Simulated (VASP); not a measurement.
# CdPbS2 in VASP: further runs, part 3 of 3

VASP 6.6.1.

## Step 6: Single point, PBEsol

INCAR reads:

```
PREC = Accurate
ENCUT = 500
EDIFF = 1E-6
ISMEAR = -1
SIGMA = 0.05
LREAL = F
LASPH = T
NELM = 120
ALGO = Normal
ISIF = 2
LWAVE = F
LCHARG = F
GGA = PS
NBANDS = 27
GGA_COMPAT = F
```

KPOINTS reads:

```
regular mesh
0
Gamma
  6 6 4
```

POSCAR reads:

```
CdPbS2
1.0
    4.0915810000      0.0000000000      0.0000000000
    0.0000000000      4.0915810000      0.0000000000
    0.0000000000      0.0000000000      5.7944270000
Cd Pb S
1 1 2
Direct
    0.0000000000      0.0000000000      0.0000000000
    0.5000000000      0.5000000000      0.5034515924
    0.0000000000      0.0000000000      0.5000000000
    0.5000000000      0.5000000000      0.0000000000
```

Potentials or basis: VASP PAW PBE potentials, release 64 (Cd, Pb_d, S).

Started as:

```
> cat potpaw_PBE.64/Cd/POTCAR potpaw_PBE.64/Pb_d/POTCAR potpaw_PBE.64/S/POTCAR > POTCAR
> mpirun -np 1 vasp_std > vasp.out
```

OUTCAR:

```text
PREC = Accurate
   ENCUT = 500
   EDIFF = 1E-6
   ISMEAR = -1
   LREAL = F
   LASPH = T
   NELM = 120
   ISIF = 2
   GGA = PS

 ion  position               nearest neighbor table
   1  0.000  0.000  0.000-   4 2.89   4 2.89   4 2.89   4 2.89   3 2.90   3 2.90
   2  0.500  0.500  0.503-   4 2.88   3 2.89   3 2.89   3 2.89   3 2.89   4 2.92
   3  0.000  0.000  0.500-   2 2.89   2 2.89   2 2.89   2 2.89   1 2.90   1 2.90
   4  0.500  0.500  0.000-   2 2.88   1 2.89   1 2.89   1 2.89   1 2.89   2 2.92

  LATTYP: Found a simple tetragonal cell.
 ALAT       =     4.0915810000
 C/A-ratio  =     1.4161828887

  Lattice vectors:

 A1 = (   4.0915810000,   0.0000000000,   0.0000000000)
 A2 = (   0.0000000000,   4.0915810000,   0.0000000000)
 A3 = (   0.0000000000,   0.0000000000,   5.7944270000)

Analysis of symmetry for initial positions (statically):
=====================================================================
 Subroutine PRICEL returns:
 Original cell was already a primitive cell.

 Routine SETGRP: Setting up the symmetry group for a
 simple tetragonal supercell.

 Subroutine GETGRP returns: Found  8 space group operations
 (whereof  8 operations were pure point group operations)
 out of a pool of 16 trial point group operations.

The static configuration has the point symmetry C_4v.

Analysis of symmetry for dynamics (positions and initial velocities):
=====================================================================
 Subroutine PRICEL returns:
 Original cell was already a primitive cell.

 Routine SETGRP: Setting up the symmetry group for a
 simple tetragonal supercell.

 Subroutine GETGRP returns: Found  8 space group operations
 (whereof  8 operations were pure point group operations)
 out of a pool of 16 trial point group operations.

The dynamic configuration has the point symmetry C_4v.

 Subroutine INISYM returns: Found  8 space group operations
 (whereof  8 operations are pure point group operations),
 and found     1 'primitive' translations

----------------------------------------------------------------------------------------

                                     Primitive cell

  volume of cell :      97.0047

  direct lattice vectors                    reciprocal lattice vectors
     4.091581000  0.000000000  0.000000000     0.244404302  0.000000000  0.000000000
     0.000000000  4.091581000  0.000000000     0.000000000  0.244404302  0.000000000
     0.000000000  0.000000000  5.794427000     0.000000000  0.000000000  0.172579618

  length of vectors
     4.091581000  4.091581000  5.794427000     0.244404302  0.244404302  0.172579618

  position of ions in fractional coordinates (direct lattice)
     0.000000000  0.000000000  0.000000000
     0.500000000  0.500000000  0.503451592
     0.000000000  0.000000000  0.500000000
     0.500000000  0.500000000  0.000000000

  ion indices of the primitive-cell ions
   primitive index   ion index
                 1           1
                 2           2
                 3           3
                 4           4

----------------------------------------------------------------------------------------

 KPOINTS: regular mesh

Automatic generation of k-mesh.
 Grid dimensions read from file:
 generate k-points for:    6    6    4

 Generating k-lattice:

  Cartesian coordinates                     Fractional coordinates (reciprocal lattice)
     0.040734050  0.000000000  0.000000000     0.166666667  0.000000000  0.000000000
     0.000000000  0.040734050  0.000000000     0.000000000  0.166666667  0.000000000
     0.000000000  0.000000000  0.043144905     0.000000000  0.000000000  0.250000000

  Length of vectors
     0.040734050  0.040734050  0.043144905

  Shift w.r.t. Gamma in fractional coordinates (k-lattice)
     0.000000000  0.000000000  0.000000000

 Subroutine IBZKPT returns following result:
 ===========================================

 Found     30 irreducible k-points:

 Following reciprocal coordinates:
            Coordinates               Weight
  0.000000  0.000000  0.000000      1.000000
  0.166667  0.000000  0.000000      4.000000
  0.333333  0.000000  0.000000      4.000000
  0.500000  0.000000  0.000000      2.000000
  0.166667  0.166667  0.000000      4.000000
  0.333333  0.166667  0.000000      8.000000
[... 16 lines left out ...]
  0.333333  0.000000  0.500000      4.000000
  0.500000  0.000000  0.500000      2.000000
 [... further k-points ...]
   k-points           NKPTS =     30   k-points in BZ     NKDIM =     30   number of bands    NBANDS=     27
   number of dos      NEDOS =    301   number of ions     NIONS =      4
   total plane-waves  NPLWV =  37800
   dimension x,y,z NGX =    30 NGY =   30 NGZ =   42
   dimension x,y,z NGXF=    60 NGYF=   60 NGZF=   84
   ions per type =               1   1   2
   NGX,Y,Z   is equivalent  to a cutoff of  12.19, 12.19, 12.05 a.u.
   NGXF,Y,Z  is equivalent  to a cutoff of  24.38, 24.38, 24.10 a.u.
 SYSTEM =  unknown system
   PREC   = accura    normal or accurate (medium, high low for compatibility)
   ISTART =      0    job   : 0-new  1-cont  2-samecut
   ICHARG =      2    charge: 1-file 2-atom 10-const
   ISPIN  =      1    spin polarized calculation?
   LNONCOLLINEAR =      F non collinear calculations
   LSORBIT =      F    spin-orbit coupling
   LASPH  =      T    aspherical Exc in radial PAW
   ENCUT  =  500.0 eV  36.75 Ry    6.06 a.u.   7.46  7.46 10.56*2*pi/ulx,y,z
   NELM   =    120;   NELMIN=  2; NELMDL= -5     # of ELM steps
   EDIFF  = 0.1E-05   stopping-criterion for ELM
   LREAL  =      F    real-space projection
   EDIFFG = 0.1E-04   stopping-criterion for IOM
   NSW    =      0    number of steps for IOM
   IBRION =     -1    ionic relax: 0-MD 1-quasi-New 2-CG
   NFREE  =      0    steps in history (QN), initial steepest desc. (CG)
   ISIF   =      2    stress and relaxation
   ISYM   =      2    0-nonsym 1-usesym 2-fastsym
   POTIM  = 0.5000    time-step for ionic-motion
   TEBEG  =    0.0;   TEEND  =   0.0 temperature during run
   PSTRESS=    0.0 pullay stress
   NELECT =      38.0000    total number of electrons
   NUPDOWN=      -1.0000    fix difference up-down
   EMIN   =  10.00;   EMAX   =-10.00  energy-range for DOS
   EFERMI =   0.00;   METHOD = LEGACY
   ISMEAR =    -1;   SIGMA  =   0.05  broadening in eV -4-tet -1-fermi 0-gaus
   EFERMI_NEDOS =   21; number of points for ismear=-14 and -15
   IALGO  =     38    algorithm
   IMIX   =      4    mixing-type and parameters
     AMIX     =   0.40;   BMIX     =  1.00
     AMIX_MAG =   1.60;   BMIX_MAG =  1.00
  volume/ion in A,a.u.               =      24.25       163.66
  Fermi-wavevector in a.u.,A,eV,Ry     =   1.197857  2.263622 19.522485  1.434862
  Thomas-Fermi vector in A             =   2.333761
   LORBIT       =      0    0 simple, 1 ext, 2 COOP (PROOUT), +10 PAW based schemes
   GGA     = PS    functional components
   LHFCALC =     F    Hartree Fock is set to
   AEXX    =    0.0000 exact exchange contribution
   IVDW    =     0    specifies the selected vdW correction
   LEPSILON=     F    determine dielectric tensor
   LRPA    =     F    only Hartree local field effects (RPA)
 non-spin polarized calculation
  energy-cutoff  :      500.00
  volume of cell :       97.00
 maximum number of plane-waves:      2486
 NGX is ok and might be reduce to    30
   NGX = 15   NGY = 15   NGZ = 21

 number of electron      37.9999987 magnetization

 Free energy of the ion-electron system (eV)
  ---------------------------------------------------
  ext. energy  EPLUGINS =         0.00000000
  ---------------------------------------------------
  free energy    TOTEN  =       -15.75264251 eV

  energy without entropy =      -15.74651292  energy(sigma->0) =      -15.74957772

 E-fermi :   4.2688     XC(G=0): -10.0125

 val. band max:        4.2623815743   @ k =   0.5000   0.0000   0.2500
 cond. band min:       4.5440672526   @ k =   0.5000   0.5000   0.2500
 fundamental gap:      0.2816856783
 Fermi energy:         4.2687653999

 k-point     1 :       0.0000    0.0000    0.0000
  band No.  band energies     occupation
      1     -12.2951      2.00000
      2     -12.2077      2.00000
      3     -12.1615      2.00000
      4     -12.1456      2.00000
      5     -12.1456      2.00000
      6      -9.1368      2.00000
[... 19 lines left out ...]
     26      11.7403      0.00000
     27      11.8213      0.00000
[... 661 lines left out ...]
 k-point    24 :       0.5000    0.0000    0.5000
  band No.  band energies     occupation
      1     -12.2195      2.00000
      2     -12.2033      2.00000
      3     -12.1698      2.00000
      4     -12.1441      2.00000
      5     -12.1424      2.00000
      6      -8.0389      2.00000
[... 19 lines left out ...]
     26       8.9567      0.00000
     27      13.8365      0.00000

 [... further k-points ...]
[... 5 lines left out ...]
  --------------------------------------------------------------------------------------
  -------------------------------------------------------------------------------------
  Total       -2.2064175     -2.2064175     -2.0126672      0.0000000      0.0000000     -0.0000000
  in kB      -36.4422747    -36.4422747    -33.2421993      0.0000000      0.0000000     -0.0000000
  external PRESSURE =     -35.3755829 kB  Pullay stress =       0.0000000 kB

 VOLUME and BASIS-vectors are now :
 -----------------------------------------------------------------------------
  energy-cutoff  :      500.00
  volume of cell :       97.00
      direct lattice vectors                 reciprocal lattice vectors
     4.091581000  0.000000000  0.000000000     0.244404302  0.000000000  0.000000000
     0.000000000  4.091581000  0.000000000     0.000000000  0.244404302  0.000000000
     0.000000000  0.000000000  5.794427000     0.000000000  0.000000000  0.172579618

 POSITION                                       TOTAL-FORCE (eV/Angst)
 -----------------------------------------------------------------------------------
      0.00000      0.00000      0.00000        -0.000000      0.000000      0.014501
      2.04579      2.04579      2.91721         0.000000     -0.000000     -0.043026
      0.00000      0.00000      2.89721         0.000000      0.000000      0.009820
      2.04579      2.04579      0.00000         0.000000      0.000000      0.018704
 -----------------------------------------------------------------------------------
    total drift:                                0.000000      0.000000      0.000522

  FREE ENERGIE OF THE ION-ELECTRON SYSTEM (eV)
  ---------------------------------------------------
  free  energy   TOTEN  =       -15.7526425129 eV

  energy  without entropy=      -15.7465129236  energy(sigma->0) =      -15.74957772
```

OSZICAR:

```text
N       E                     dE             d eps       ncg     rms          rms(c)
DAV:   1     0.340064736399E+03    0.34006E+03   -0.18146E+04  1620   0.140E+03
DAV:   2     0.133572341192E+02   -0.32671E+03   -0.31404E+03  1687   0.371E+02
DAV:   3    -0.157267512636E+02   -0.29084E+02   -0.28486E+02  2004   0.116E+02
DAV:   4    -0.167145278689E+02   -0.98778E+00   -0.98427E+00  1907   0.218E+01
DAV:   5    -0.167467251877E+02   -0.32197E-01   -0.32188E-01  2104   0.428E+00    0.695E+00
DAV:   6    -0.157823959177E+02    0.96433E+00   -0.19815E+00  2209   0.120E+01    0.586E+00
DAV:   7    -0.157584015767E+02    0.23994E-01   -0.38242E-01  1802   0.333E+00    0.293E+00
DAV:   8    -0.157538208753E+02    0.45807E-02   -0.42747E-02  1930   0.180E+00    0.410E-01
DAV:   9    -0.157525515760E+02    0.12693E-02   -0.75928E-03  1957   0.777E-01    0.119E-01
DAV:  10    -0.157525928454E+02   -0.41269E-04   -0.92439E-04  1761   0.218E-01    0.903E-02
DAV:  11    -0.157526486679E+02   -0.55823E-04   -0.23463E-04  2013   0.983E-02    0.246E-02
DAV:  12    -0.157526426707E+02    0.59972E-05   -0.40368E-05  1794   0.483E-02    0.146E-02
DAV:  13    -0.157526425129E+02    0.15786E-06   -0.80499E-06  2056   0.221E-02
   1 F= -.15752643E+02 E0= -.15749578E+02  d E =-.612959E-02
```

Wall time 40 s (1 thread of AMD EPYC 7R13 (Zen 3), shared host); peak memory 0.2 GiB.

Results:

| Property | Result |
| --- | --- |
| Free energy | -15.7526 eV |
| Pressure | -3.5 GPa |
| Largest force | 0.043 eV/Å |
| Band gap on the k mesh | zero (bands 19 and 20 overlap by 1.62 eV) |

Forces on the atoms (eV/Å):
```
Cd   0.000  0.000  0.015
Pb   0.000  0.000 -0.043
S    0.000  0.000  0.010
S    0.000  0.000  0.019
```

Stress tensor (GPa, compression positive):
```
-3.64  0.00  0.00
 0.00 -3.64  0.00
 0.00  0.00 -3.32
```

Caveat: the cell stands under tension; the PAW data sets were made with another functional, which shifts forces and pressure a little; spin-orbit coupling is left out, which moves the levels of the heavy elements.
